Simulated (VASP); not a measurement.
# Settings for CdTe: optical spectrum of independent particles

CdTe, F-43m (no. 216), 2 atoms in the cell. PBE, independent-particle dielectric function; PAW potentials Te_GW, Cd_GW (PBE set). VASP 6.6.1.

Wanted: ε at zero frequency, electronic within 1 %; spectrum eps imag within 10 %.

POSCAR:
```
CdTe
1.0
    0.0000000000      3.2050000000      3.2050000000
    3.2050000000      0.0000000000      3.2050000000
    3.2050000000      3.2050000000      0.0000000000
Te Cd
1 1
Direct
    0.7500000000      0.7500000000      0.7500000000
    0.0000000000      0.0000000000      0.0000000000
```

The series start from Empty bands: 10; Plane-wave cutoff (eV): 230; Energy points: 2000; k mesh: 7 × 7 × 7; Precision mode: Accurate; Electronic algorithm: Normal. Each series keeps the choices made before it.

## Empty bands

| Empty bands | ε at zero frequency, electronic | Spectrum eps imag, largest deviation | SCF iterations | Time (s) |
|---|---|---|---|---|
| 3 | 10.39 | 8.6 % | 7 | 5.5 |
| 6 | 10.82 | 1.4 % | 7 | 5.7 |
| 10 | 10.92 | 0.45 % | 7 | 6.0 |
| 16 | 10.97 | 0.37 % | 7 | 5.9 |
| 24 | 11 | 0.26 % | 7 | 6.1 |
| 40 (reference) | 11.05 | 0 % | 7 | 6.4 |

Chosen: 24, the loosest value from which every tighter one stays within half of the tolerance.

## Plane-wave cutoff (eV)

| Plane-wave cutoff (eV) | ε at zero frequency, electronic | Spectrum eps imag, largest deviation | SCF iterations | Time (s) |
|---|---|---|---|---|
| 120 | 318.9 | 1121 % | 7 | 4.9 |
| 150 | 13.25 | 48 % | 7 | 5.1 |
| 180 | 11.43 | 10 % | 7 | 5.3 |
| 230 | 11 | 1.1 % | 7 | 6.1 |
| 270 (reference) | 11.03 | 0 % | 7 | 6.7 |

Chosen: 230.

## Energy points

| Energy points | ε at zero frequency, electronic | Spectrum eps imag, largest deviation | SCF iterations | Time (s) |
|---|---|---|---|---|
| default | 11 | 1.5 % | 7 | 5.8 |
| 600 | 11 | 1.5 % | 7 | 5.9 |
| 1000 | 11 | 1.5 % | 7 | 5.7 |
| 2000 | 11 | 0.18 % | 7 | 6.1 |
| 4000 (reference) | 11 | 0 % | 7 | 6.5 |

Chosen: default.

## k mesh

| k mesh | ε at zero frequency, electronic | Spectrum eps imag, largest deviation | SCF iterations | Time (s) |
|---|---|---|---|---|
| 3 × 3 × 3 | 41.05 | 567 % | 8 | 5.5 |
| 4 × 4 × 4 | 22.49 | 239 % | 7 | 5.3 |
| 6 × 6 × 6 | 12.54 | 69 % | 7 | 5.7 |
| 7 × 7 × 7 | 11 | 43 % | 7 | 5.8 |
| 9 × 9 × 9 | 9.697 | 28 % | 7 | 6.5 |
| 12 × 12 × 12 | 9.121 | 16 % | 7 | 7.7 |
| 15 × 15 × 15 | 8.961 | 14 % | 7 | 9.5 |
| 17 × 17 × 17 | 8.92 | 6.1 % | 7 | 12 |
| 20 × 20 × 20 | 8.892 | 6.6 % | 7 | 15 |
| 25 × 25 × 25 (reference) | 8.878 | 0 % | 7 | 23 |

Chosen: 25 × 25 × 25; the next looser run already misses, so convergence isn't shown beyond this value.

## Precision mode

| Precision mode | ε at zero frequency, electronic | Spectrum eps imag, largest deviation | SCF iterations | Time (s) |
|---|---|---|---|---|
| Accurate | 8.878 | 0 % | 7 | 23 |
| Normal | 8.878 | 0.012 % | 7 | 20 |
| Single | 8.877 | 0.023 % | 7 | 24 |

Chosen: Normal; it saves 2.7 s, which is within the noise of a shared host, so Accurate would do as well.

## Electronic algorithm

| Electronic algorithm | ε at zero frequency, electronic | Spectrum eps imag, largest deviation | SCF iterations | Time (s) |
|---|---|---|---|---|
| Normal | 8.878 | 0 % | 7 | 20 |
| Fast | 8.878 | 0.12 % | 9 | 21 |
| Exact | 8.878 | 0.19 % | 6 | 176 |

Chosen: Normal; no other choice is both accurate enough and clearly faster.

## All choices together

| Input | ε at zero frequency, electronic | Spectrum eps imag, largest deviation | Time (s) |
|---|---|---|---|
| default bands and frequency grid on the ground-state mesh (naive) | 10.74 | 27 % | 5.5 |
| chosen settings | 8.878 | 0.29 % | 20 |
| reference settings throughout | 8.932 | 0 % | 36 |

The chosen settings stay within the tolerance of the reference run, but the reference itself isn't shown to be converged in: k mesh.

## The input

INCAR.step1:
```
SYSTEM = CdTe
  EDIFF = 1E-7
  ENCUT = 230
  GGA = PE
  ISMEAR = 0
  KPAR = 4
  LASPH = .True.
  LCHARG = .True.
  LWAVE = .False.
  PREC = Normal
  SIGMA = 0.02
```

INCAR.step2:
```
SYSTEM = CdTe
  ALGO = Normal
  CSHIFT = 0.1
  EDIFF = 1E-6
  ENCUT = 230
  GGA = PE
  ICHARG = 11
  ISMEAR = 0
  KPAR = 4
  LASPH = .True.
  LCHARG = .False.
  LOPTICS = .True.
  LWAVE = .False.
  NBANDS = 33
  PREC = Normal
  SIGMA = 0.05
```

KPOINTS.step1:
```
k-points
0
Gamma
  7 7 7
```

KPOINTS.step2:
```
Automatic mesh
0
Gamma
  25 25 25
  0 0 0
```

Commands:
```
cat potpaw_PBE.64/Te_GW/POTCAR potpaw_PBE.64/Cd_GW/POTCAR > POTCAR
cp INCAR.step1 INCAR
cp KPOINTS.step1 KPOINTS
mpirun -np 4 vasp_std > vasp.out
cp INCAR.step2 INCAR
cp KPOINTS.step2 KPOINTS
mpirun -np 4 vasp_std > vasp.out
```

Limits: Spin-orbit coupling is left out; with these heavy atoms it splits the band edges and lowers gap and onset.

The chosen input took VASP 6.6.1 20 s on 4 cores (Intel Xeon 6975P-C (Granite Rapids)), a shared host.

## An input that fails: one empty band

It ends without a complaint, but against the starting run it is off by 22 % in the ε at zero frequency, electronic, 52 % in the spectrum eps imag.

Changed tags against the starting input:
```
- NBANDS = 19
+ NBANDS = 10
```
